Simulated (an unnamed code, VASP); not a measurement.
## Ca2CuS2O2: VASP beside the unnamed code

```
CELL_PARAMETERS angstrom
3.93825 0.00000 0.00000
0.00000 3.93825 0.00000
0.00000 0.00000 7.89738
ATOMIC_POSITIONS crystal
Cu 0.00000 0.00000 0.50000
Ca 0.50000 0.50000 0.29189
Ca 0.50000 0.50000 0.70811
S 0.00000 0.00000 0.13831
S 0.00000 0.00000 0.86169
O 0.50000 0.00000 0.50000
O 0.00000 0.50000 0.50000
```

Change from the starting cell: volume scaled by 1.06.

Alike in both runs: task single point; functional PBE; k mesh 7 × 7 × 4; occupations fermi-dirac, width 0.05 eV; no spin polarisation.

|  | VASP | unnamed code |
| --- | --- | --- |
| version | VASP 6.6.1 | unnamed code |
| potentials or method | VASP PAW PBE potentials, release 64 (Cu, Ca_sv, S, O) | unnamed-code PAW |
| plane-wave cutoff (eV) | 520 | 420 |
| valence electrons in the cell | 55 | 63 |

The unnamed code gave:

| Item | Value |
| --- | --- |
| gap on the k mesh at the Fermi level (eV) | none |
| pressure (GPa) | -4.4 |
| largest component of the traceless stress (GPa) | 0.28 |
| rms of the force components (eV/Å) | 0.136 |

Question: What did VASP give for the same quantities?

Answer: gap on the k mesh at the Fermi level (eV): none; pressure (GPa): -4.2; largest component of the traceless stress (GPa): 0.05; rms of the force components (eV/Å): 0.149.

Atom by atom the forces differ by 0.029 eV/Å (rms over components). A gap of «none» marks a metal or a gap that the smearing closes. With one functional, cell and mesh, what is left measures potentials, basis and numerics. The two sets of potentials don't hold the same shells in valence.

Caveats: an odd number of electrons without spin polarisation forces a metal; a magnetic or distorted state may lie lower; the run has no spin polarisation; semilocal functionals often make such compounds metallic where correlation or magnetic order opens a gap, which also shifts bond lengths.

Cost of the runs:

- unnamed code: 1.7 s of wall time on 4 threads of an Intel Xeon 6975P-C (Granite Rapids), started by `dft run input.yaml --threads 4 --pin off --max-ram 10240MiB --backend cpu --events-out ev --progress --plain --runs-dir out`.

Each run was timed once on a shared host, so it is rough. A run may also have computed things that aren't shown. The unnamed code was a development build. These times show the scale of the cost.
